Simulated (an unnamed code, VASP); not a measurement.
**Cross-check of PtSe2 (Sudovikovite) between VASP and the unnamed code**

One calculation is typed for both programs; each brings its own data sets. How far apart do they land? The cell is taken from a series of runs on this material, whose earlier steps may have relaxed, scaled, displaced or heated it; both programs get it as it stands.

Main program and level: unnamed code; plane waves, with VASP 6.6.1 beside it; PBE.

**1. Set-up**

The structure is trigonal, space group P-3m1 (No. 164). Conventional cell: a = 3.750 Å, b = 3.750 Å, c = 6.509 Å, α = 90.00°, β = 90.00°, γ = 120.00°. Nearest to Pt lie 6 Se at 2.71 Å. Nearest to Se lie 3 Pt at 2.71 Å. Farther neighbours and most contacts between anions are not listed.

As a file:

```xyz
9
Lattice="3.7505 0.0000 6.5089 1.8752 3.2480 -6.5089 -1.8752 3.2480 6.5089" Properties=species:S:1:pos:R:3 pbc="T T T"
Pt    1.8752    3.2480   -6.5089
Pt    1.8752    3.2480    0.0000
Pt    1.8752    3.2480    6.5089
Se    1.8752    1.0827    4.8817
Se    3.7505    4.3307    4.8817
Se    0.0000    4.3307    4.8817
Se    0.0000    2.1653    1.6272
Se    1.8752    5.4133    1.6272
Se    3.7505    2.1653    1.6272
```

**2. VASP: single point, PBE**

A single point takes one fixed geometry, so differences don't come from the geometry; what else differs is listed under the comparison.

Lines of VASP's logs that name or quote its potential files are left out.

File INCAR:

```
SYSTEM = PtSe2
PREC = Accurate
ENCUT = 400
EDIFF = 1E-06
NELM = 120
ISMEAR = -1
SIGMA = 0.08
LREAL = .FALSE.
ALGO = Normal
GGA = PE
NBANDS = 42
LASPH = .TRUE.
LORBIT = 11
LWAVE = .FALSE.
LCHARG = .FALSE.
ISIF = 2
GGA_COMPAT = .FALSE.
EFERMI = MIDGAP
KPAR = 2
```

File POSCAR:

```
PtSe2
1.0
    3.7504559447      0.0000000000      6.5089185070
    1.8752279724      3.2479901239     -6.5089185070
   -1.8752279724      3.2479901239      6.5089185070
Pt Se
3 6
Direct
    0.0000000000      1.0000000000      0.0000000000
    0.3333333333      0.6666666667      0.3333333333
    0.6666666667      0.3333333333      0.6666666667
    0.5833333333      0.0833333333      0.2500000000
    0.9166666667      0.7500000000      0.5833333333
    0.2500000000      0.4166666667      0.9166666667
    0.0833333333      0.2500000000      0.4166666667
    0.4166666667      0.9166666667      0.7500000000
    0.7500000000      0.5833333333      0.0833333333
```

File KPOINTS:

```
Automatic mesh
0
Gamma
6 6 6
0 0 0
```

The projector-augmented-wave data sets are Pt and Se (PBE family, release 64).

Launch:

```bash
> mpirun -np 2 vasp_std
```

Numbers of over 12 decimals in the logs are rounded to 6 here.

What it wrote:

```text
[banner, memory and clock lines left out]
running    2 mpi-ranks, on    1 nodes
 distrk:  each k-point on    1 cores,    2 groups
 distr:  one band on    1 cores,    1 groups

 POSCAR found type information on POSCAR PtSe
 POSCAR found :  2 types and       9 ions
 LDA part: xc-table for (Slater+PW92), standard interpolation
 POSCAR, INCAR and KPOINTS ok, starting setup
 FFT: planning ... GRIDC
 FFT: planning ... GRID_SOFT
 FFT: planning ... GRID
 WAVECAR not read
 entering main loop
       N       E                     dE             d eps       ncg     rms          rms(c)
DAV:   1     0.324066877091E+03    0.32407E+03   -0.24540E+04  3360   0.110E+03
DAV:   2    -0.199646603731E+02   -0.34403E+03   -0.32956E+03  4282   0.222E+02
DAV:   3    -0.420887177315E+02   -0.22124E+02   -0.21519E+02  3892   0.567E+01
DAV:   4    -0.425421693880E+02   -0.45345E+00   -0.44988E+00  4036   0.857E+00
DAV:   5    -0.425511601098E+02   -0.89907E-02   -0.89768E-02  3896   0.119E+00    0.152E+01
DAV:   6    -0.414466970447E+02    0.11045E+01   -0.13445E+01  3416   0.249E+01    0.115E+01
DAV:   7    -0.401895672956E+02    0.12571E+01   -0.30773E+00  3396   0.126E+01    0.455E+00
DAV:   8    -0.401862751871E+02    0.32921E-02   -0.62860E-01  3514   0.288E+00    0.168E+00
DAV:   9    -0.401626954061E+02    0.23580E-01   -0.69463E-02  3520   0.183E+00    0.590E-01
DAV:  10    -0.401624530508E+02    0.24236E-03   -0.13958E-02  3584   0.442E-01    0.793E-02
DAV:  11    -0.401624840033E+02   -0.30953E-04   -0.71715E-04  3666   0.140E-01    0.404E-02
DAV:  12    -0.401625061089E+02   -0.22106E-04   -0.83716E-05  3804   0.433E-02    0.336E-02
DAV:  13    -0.401625277751E+02   -0.21666E-04   -0.41508E-05  3648   0.252E-02    0.986E-03
DAV:  14    -0.401625266922E+02    0.10828E-05   -0.52744E-06  3458   0.152E-02    0.288E-03
DAV:  15    -0.401625269833E+02   -0.29112E-06   -0.54934E-07  1802   0.356E-03
   1 F= -.40162527E+02 E0= -.40144990E+02  d E =-.350747E-01
```

From OUTCAR (step 2):

```text
ion  position               nearest neighbor table
   1  0.000  0.000  0.000-   4 2.71   8 2.71   7 2.71   5 2.71   6 2.71   9 2.71
   2  0.333  0.667  0.333-   5 2.71   6 2.71   4 2.71   9 2.71   8 2.71   7 2.71
   3  0.667  0.333  0.667-   7 2.71   9 2.71   8 2.71   6 2.71   4 2.71   5 2.71
   4  0.583  0.083  0.250-   2 2.71   1 2.71   3 2.71
   5  0.917  0.750  0.583-   2 2.71   1 2.71   3 2.71
   6  0.250  0.417  0.917-   2 2.71   1 2.71   3 2.71
   7  0.083  0.250  0.417-   3 2.71   1 2.71   2 2.71
   8  0.417  0.917  0.750-   3 2.71   1 2.71   2 2.71
   9  0.750  0.583  0.083-   3 2.71   1 2.71   2 2.71

  LATTYP: Found a trigonal (rhomboedric) cell.
 ALAT       =     7.5121195361
 COS(alpha) =     0.6261181218

 Subroutine GETGRP returns: Found  6 space group operations
 (whereof  6 operations were pure point group operations)

The static configuration has the point symmetry S_6 .

 Found     40 irreducible k-points:

   k-points           NKPTS =     40   k-points in BZ     NKDIM =     40   number of bands    NBANDS=     42

   dimension x,y,z NGX =    50 NGY =   50 NGZ =   50
   dimension x,y,z NGXF=   100 NGYF=  100 NGZF=  100

   ENCUT  =  400.0 eV  29.40 Ry    5.42 a.u.  12.25 12.25 12.25*2*pi/ulx,y,z

   NELECT =      66.0000    total number of electrons

 k-points in reciprocal lattice and weights: Automatic mesh
   0.00000000  0.00000000  0.00000000       0.005
   0.16666667  0.00000000  0.00000000       0.028
   0.33333333  0.00000000  0.00000000       0.028
   0.50000000  0.00000000  0.00000000       0.014
   0.16666667  0.16666667 -0.00000000       0.028
   0.33333333  0.16666667 -0.00000000       0.028
  -0.00000000 -0.16666667 -0.33333333       0.028
   0.50000000  0.16666667  0.00000000       0.028
   0.00000000 -0.16666667  0.50000000       0.028
[...]
0.33333333 -0.33333333  0.33333333       0.009
   0.50000000  0.50000000  0.50000000       0.005

 average (electrostatic) potential at core
       1 -70.9421       2 -70.9421       3 -70.9421       4 -55.3741       5 -55.3741
       6 -55.3741       7 -55.3741       8 -55.3741       9 -55.3741

 E-fermi :   3.2180

 k-point     1 :       0.0000    0.0000    0.0000
  band No.  band energies     occupation
    ...
     29       1.8565      2.00000
     30       1.8565      2.00000
     31       2.6912      1.99724
     32       3.0581      1.76124
     33       3.0581      1.76124
     34       4.1772      0.00001
     35       4.1772      0.00001
     36       4.1772      0.00001
     37       4.1772      0.00001
     38       4.6891      0.00000
    ...

 k-point     2 :       0.1667    0.0000    0.0000
  band No.  band energies     occupation
    ...
     29       1.9193      2.00000
     30       2.1003      2.00000
     31       2.5137      1.99970
     32       2.7694      1.99269
     33       3.0203      1.84409
     34       3.6962      0.00506
     35       4.0220      0.00009
     36       4.3819      0.00000
     37       4.4284      0.00000
     38       4.5343      0.00000
    ...

 k-point     3 :       0.3333    0.0000    0.0000
  band No.  band energies     occupation
    ...
     29       1.9056      2.00000
     30       2.0272      2.00000
     31       2.3819      1.99994
     32       2.4327      1.99989
     33       2.9253      1.94976
     34       3.5108      0.05016
     35       4.1419      0.00002
     36       4.2590      0.00000
     37       4.3263      0.00000
     38       4.4901      0.00000
    ...

  Total      -13.6126769    -13.6126769    -24.7652126      0.0000000      0.0000000      0.0000000
  in kB      -91.6906942    -91.6906941   -166.8106541      0.0000001      0.0000000      0.0000000
  external PRESSURE =    -116.7306808 kB  Pullay stress =       0.0000000 kB

  energy-cutoff  :      400.00
  volume of cell :      237.86
      direct lattice vectors                 reciprocal lattice vectors
     3.750455945  0.000000000  6.508918507     0.177756165  0.000000000  0.051211785
     1.875227972  3.247990124 -6.508918507     0.088878083  0.153941355 -0.051211785
    -1.875227972  3.247990124  6.508918507    -0.088878083  0.153941355  0.051211785

 POSITION                                       TOTAL-FORCE (eV/Angst)
 -----------------------------------------------------------------------------------
      0.00000      0.00000      0.00000        -0.000000      0.000000     -0.000000
      1.87523      3.24799     -0.00000        -0.000000      0.000000     -0.000000
      1.87523      3.24799      6.50892        -0.000000     -0.000000     -0.000000
      1.87523      1.08266      4.88169        -0.000000      0.000000      2.478004
      3.75046      4.33065      4.88169        -0.000000      0.000000      2.478004
     -0.00000      4.33065      4.88169        -0.000000      0.000000      2.478004
     -0.00000      2.16533      1.62723         0.000000      0.000000     -2.478004
      1.87523      5.41332      1.62723         0.000000      0.000000     -2.478004
      3.75046      2.16533      1.62723         0.000000      0.000000     -2.478004
 -----------------------------------------------------------------------------------
    total drift:                                0.000000      0.000000     -0.000000

  FREE ENERGIE OF THE ION-ELECTRON SYSTEM (eV)
  ---------------------------------------------------
  free  energy   TOTEN  =       -40.1625269833 eV

  energy  without entropy=      -40.1274522442  energy(sigma->0) =      -40.14498961

 total charge
# of ion       s       p       d       tot
------------------------------------------
    1        0.569   0.443   7.897   8.909
    2        0.569   0.443   7.897   8.909
    3        0.569   0.443   7.897   8.909
    4        1.491   2.141   0.030   3.662
    5        1.491   2.141   0.030   3.662
    6        1.491   2.141   0.030   3.662
    7        1.491   2.141   0.030   3.662
    8        1.491   2.141   0.030   3.662
    9        1.491   2.141   0.030   3.662
--------------------------------------------------
tot         10.651  14.174  23.871  48.697

[... 3 further parts left out ...]
```

The run ends at a pressure of -11.67 GPa, with forces up to 2.5 eV/Å.

**3. The unnamed code: single point, PBE**

Unnamed-code runs on PAW files that the input asks for by source.

The same cell, functional, mesh and smearing now go to the unnamed code, which takes its cutoff from its data sets.

File input.yaml:

```yaml
crystal:
  lattice:
    - [3.7504559447, 0.0, 6.508918507]
    - [1.8752279724, 3.2479901239, -6.508918507]
    - [-1.8752279724, 3.2479901239, 6.508918507]
  atoms:
    - { symbol: Pt, position: [0.0, 0.0, 0.0] }
    - { symbol: Pt, position: [0.3333333333, 0.6666666667, 0.3333333333] }
    - { symbol: Pt, position: [0.6666666667, 0.3333333333, 0.6666666667] }
    - { symbol: Se, position: [0.5833333334, 0.0833333333, 0.25] }
    - { symbol: Se, position: [0.9166666667, 0.75, 0.5833333333] }
    - { symbol: Se, position: [0.25, 0.4166666667, 0.9166666666] }
    - { symbol: Se, position: [0.0833333333, 0.25, 0.4166666667] }
    - { symbol: Se, position: [0.4166666666, 0.9166666667, 0.75] }
    - { symbol: Se, position: [0.75, 0.5833333333, 0.0833333334] }
kpoints:
  mp_grid: { grid: [6, 6, 6] }
scf:
  occupations: { method: fermi_dirac, width: 0.08 }
  n_extra_bands: 8
hamiltonian:
  xc: pbe
  pseudopotentials: { kind: paw, source: dft }
output:
  forces: true
  core_levels:
    shells: { Pt: ["4f"] }
    counted_from: fermi_level
    add_spin: false
```

Launch:

```bash
> dft run input.yaml --threads 4 --pin off --max-ram 12288MiB --backend cpu --events-out ev --progress --plain --runs-dir out
```

What it wrote:

```text
scf.n_extra_bands = 8 over 75 filled bands (N_el = 150.0): the run solves 83 bands
Engine: dft, x86_64-unknown-linux-gnu
Pseudopotentials: kind: paw
Pseudopotential: Pt, paw, valence charge 18, recommended cutoff 570 eV (normal), Pt.paw
Pseudopotential: Se, paw, valence charge 16, recommended cutoff 580 eV (normal), Se.paw
Functional definition: PBE
  parameter kappa = 0.804
  parameter beta = 0.066725
  exchange = pbe_x(kappa = kappa, mu = beta*pi^2/3)
  correlation = pbe_c(beta = beta)
Crystal: 9 atoms, lattice volume = 237.864 Å³
Basis set: ecut = 580 eV, 7549 PW (Γ), exchange–correlation on 120×120×120 points (8 copies of the dense FFT grid, shifted against one another)
Bands: 83, of which v1, the nominal top of the filled ones, is band 75 counted from 1 (74 counted from 0)
Symmetry: 18 space group operations
Space group: P-3m1 (ITA 164), of the structure as read, at distance tolerance 6.2e-5 Å
k-points: 40 of 216
Non-local potential: Pt, projectors of the file, l = 0: 2, l = 1: 2, l = 2: 2, l = 3: 2
Non-local potential: Se, projectors of the file, l = 0: 2, l = 1: 2, l = 2: 3, l = 3: 1
PAW form: soft (Blöchl's): semilocal exchange-correlation on the pseudo side does not see the compensation charge
PAW one-centre angular grid: Pt, 590 points (default); XC on 64 Gauss nodes
PAW one-centre angular grid: Se, 590 points (default); XC on 64 Gauss nodes
Initial density: superposition of atomic densities (chi_scale 0.1, normalization cell, long waves kept (reshape's long-wave potential 0.08 eV rms))
Initial wavefunctions: pseudopotential atomic-orbital guess
Functional: x = pbe(κ = 0.804, μ = 0.219515), c = pbe(β = 0.066725)
SCF iter   1: F=—  HF=-70472.703562 eV  |F-HF|=—  |Δ(HF+E_count)|=         —  Δρ=4.39e-2  dr2=3.20e0  ethr=3.10e-3  ⟨swp⟩=5.5  Hψ=10930  notcnv=0
preconditioner: auto → Resta (q_TF=auto, 2.526 Å⁻¹)  ε∞=10.2  [insulator: Δε(μ)=0.332 eV  Ē_g=6.458 eV  σ=0.080 eV  W_gap=0.77  n_scr=64 (ndim 8)  ℏωp=19.6 eV  f_vac=0.099  D(μ)=0.90/eV (n_scr^D=0)  ε∞_Penn≈10.2]
SCF iter   2: F=—  HF=-70472.170809 eV  |F-HF|=—  |Δ(HF+E_count)|=   5.33e-1  Δρ=2.40e-2  dr2=1.32e0  ethr=2.13e-3  ⟨swp⟩=2.0  Hψ=4249  notcnv=0
SCF iter   3: F=—  HF=-70471.892442 eV  |F-HF|=—  |Δ(HF+E_count)|=   2.78e-1  Δρ=6.18e-3  dr2=1.27e-1  ethr=8.77e-4  ⟨swp⟩=2.6  Hψ=4702  notcnv=0
SCF iter   4: F=—  HF=-70471.875495 eV  |F-HF|=—  |Δ(HF+E_count)|=   1.69e-2  Δρ=2.75e-3  dr2=3.07e-2  ethr=8.48e-5  ⟨swp⟩=2.0  Hψ=5097  notcnv=0
SCF iter   5: F=—  HF=-70471.876958 eV  |F-HF|=—  |Δ(HF+E_count)|=   1.46e-3  Δρ=9.93e-4  dr2=5.64e-3  ethr=2.05e-5  ⟨swp⟩=3.0  Hψ=6372  notcnv=0
SCF iter   6: F=—  HF=-70471.877036 eV  |F-HF|=—  |Δ(HF+E_count)|=   7.80e-5  Δρ=4.55e-4  dr2=8.81e-4  ethr=3.76e-6  ⟨swp⟩=2.0  Hψ=5840  notcnv=0
SCF iter   7: F=—  HF=-70471.877642 eV  |F-HF|=—  |Δ(HF+E_count)|=   6.06e-4  Δρ=1.85e-4  dr2=1.05e-4  ethr=5.88e-7  ⟨swp⟩=2.0  Hψ=4662  notcnv=0
SCF iter   8: F=—  HF=-70471.877703 eV  |F-HF|=—  |Δ(HF+E_count)|=   6.14e-5  Δρ=4.23e-5  dr2=6.49e-6  ethr=6.98e-8  ⟨swp⟩=2.0  Hψ=4621  notcnv=0
SCF iter   9: F=—  HF=-70471.877728 eV  |F-HF|=—  |Δ(HF+E_count)|=   2.51e-5  Δρ=1.19e-5  dr2=5.67e-7  ethr=4.32e-9  ⟨swp⟩=2.0  Hψ=4702  notcnv=0
SCF iter  10: F=-70471.877730 eV  HF=-70471.877730 eV  |F-HF|=6.87e-8  |Δ(HF+E_count)|=   1.35e-6  Δρ=3.28e-6  dr2=3.18e-8  ethr=6.67e-11  ⟨swp⟩=5.4  Hψ=12276  notcnv=0
SCF 1 converged in 10 iterations: F = -70471.877730 eV  dr2 = 3.18e-8
  greatest PAW one-centre occupation: 0.997 electrons in one spin orbital (limit 2), on the Se atom at site 8 (counted from 0), in its partial waves of l = 2
── core hole 1/1: 4f of Pt 0 ──
── 4f of Pt 0: 72.317 eV over the cell without the hole, in 9 iterations ──
SCF converged after 10 iterations
Free energy (F): -70471.877730 eV
Harris-Foulkes:  -70471.877730 eV  (|F-HF|=6.87e-8)
Internal energy: -70471.844183 eV  (E = F + TS)
E sigma→0 (E₀):  -70471.860956 eV
Entropy (-TS):   -0.033547 eV (-3.727 meV/atom)
Fermi energy:    8.935333 eV
--- Per-component energies (eV) ---
  E_band       = -3375.623829
  E_kinetic    = 3306.759357
  E_local      = -25700.116403  (includes V_loc(G=0)·N_el)
  E_nonlocal   = -1917.562531
  E_hartree    = 9307.323305
  E_xc         = -2026.770514
  E_vxc        = -1633.057211  (∫ρ·V_xc dr)
  E_paw        = -37614.012719  (= ΣΔE_a)
  E_vpaw       = 3953.707350  (= ΣTr[D̂ρ^β])
  E_aug_tail   = -0.002096  (compensation charges beyond the density's cutoff)
  E_ewald      = -15827.462582
  E_smearing   = -0.033547  (= −TS)
  E_closure    = -0.000000  (closes the sum)
  Σ components = -70471.877730   (vs F -70471.877730, Δ=0.00e0)
--- Forces (eV/Å), atoms counted from 1 ---
  atom   1  Pt    -0.00000000     0.00000000     0.00000000
  atom   2  Pt     0.00000000     0.00000000     0.00000000
  atom   3  Pt     0.00000000     0.00000000     0.00000000
  atom   4  Se    -0.00000000    -0.00000000     2.47668687
  atom   5  Se    -0.00000000    -0.00000000     2.47668687
  atom   6  Se    -0.00000000    -0.00000000     2.47668687
  atom   7  Se     0.00000000     0.00000000    -2.47668687
  atom   8  Se     0.00000000     0.00000000    -2.47668687
  atom   9  Se     0.00000000     0.00000000    -2.47668687
  max |Σ_I F_I| component: 1.33e-15 eV/Å
--- Band table (eV; the first three rows and the last of 40) ---
  k-point 0: bands = [... 71 lower, 7.5736, 8.3996, 8.7688, 8.7688, 9.9004, 9.9004, 9.9004, 9.9004, ... 4 higher]
  k-point 1: bands = [... 71 lower, 7.8169, 8.2236, 8.4805, 8.7317, 9.4189, 9.7441, 10.1058, 10.1476, ... 4 higher]
  k-point 2: bands = [... 71 lower, 7.7398, 8.0956, 8.1481, 8.6378, 9.2329, 9.8633, 9.9792, 10.0461, ... 4 higher]
  k-point 39: bands = [... 71 lower, 7.7572, 7.7572, 8.6418, 8.6418, 9.4718, 9.4718, 9.4718, 9.4718, ... 4 higher]
--- Core levels from the Fermi level (as output.core_levels.counted_from types it; the mesh's points show a gap at the count of the electrons; a hole's nearest image at 6.5 Å) ---
  the holes have no spin, as output.core_levels.add_spin types it
  atom         alike  shell      binding/eV   shift/eV difference/eV images/eV   SCF
  Pt 0             3     4f          72.317     +0.000        72.317         –     9
  the dataset of Pt with a 4f hole: scattering error 0.002 eV; free atom: Dirac core, large and small components
  the two lines of Pt's 4f: 4f5/2 +1.890 eV and 4f7/2 -1.418 eV off its levels, 3 : 4 in strength
```

It took 51 s on 4 threads of Intel Xeon at 2.70GHz, shared host; peak memory 1.6 GiB.

**4. Side by side**

Known differences besides the potentials themselves: the data sets hold 150 valence electrons in the unnamed code (on PAW files that the input asks for by source) and 66 in VASP; the cutoff is 580 eV in the unnamed code and 400 eV in VASP. Total energies have different zeros and are not compared.

Compared:

```csv
quantity,unnamed code,VASP,difference
gap on the k mesh (eV),0.274,0.261,+0.013
```

Forces (eV/Å; atoms numbered as in POSCAR):

```csv
atom,"unnamed code x, y, z","VASP x, y, z"
Pt1,"0.000, 0.000, 0.000","0.000, 0.000, 0.000"
Pt2,"0.000, 0.000, 0.000","0.000, 0.000, 0.000"
Pt3,"0.000, 0.000, 0.000","0.000, 0.000, 0.000"
Se4,"0.000, 0.000, 2.477","0.000, 0.000, 2.478"
Se5,"0.000, 0.000, 2.477","0.000, 0.000, 2.478"
Se6,"0.000, 0.000, 2.477","0.000, 0.000, 2.478"
Se7,"0.000, 0.000, -2.477","0.000, 0.000, -2.478"
Se8,"0.000, 0.000, -2.477","0.000, 0.000, -2.478"
Se9,"0.000, 0.000, -2.477","0.000, 0.000, -2.478"
```

The forces differ by 0.6 meV/Å r.m.s., which is 0.1 % of the r.m.s. force of 1.168 eV/Å (both taken over all components). A gap on the mesh is an upper bound, since the band edges may lie between its points; neither run holds spin-orbit coupling, which can move the band edges of a compound of Pt.

**5. What came out**

| Property | Result |
| --- | --- |
| r.m.s. force difference (single point, PBE) | 0.053 % of the r.m.s. force |

In words: The r.m.s. force difference is 0.053 % of the r.m.s. force (single point, PBE), within the 3 % picked in this series as the mark of a large difference. The data sets hold unlike numbers of valence electrons (150 in the unnamed code and 66 in VASP), so part of the differences may come from the potentials. How closely two codes agree says nothing of how well the functional describes the real material.

[Lines on the potential files, build, host, timing and source positions are cut from VASP's logs without a mark.]

[Logs are printed without paths, hosts, clocks, repeated set-up lines and the standing remarks that a program may print on its own settings, such as how far it seeks lower states.]

[Hosts, paths, dates, database ids (printed as entryN), source tags and the programs' standing remarks are cut or masked in the printed files.]

[VASP runs that did not converge can be left out without a line of their own.]
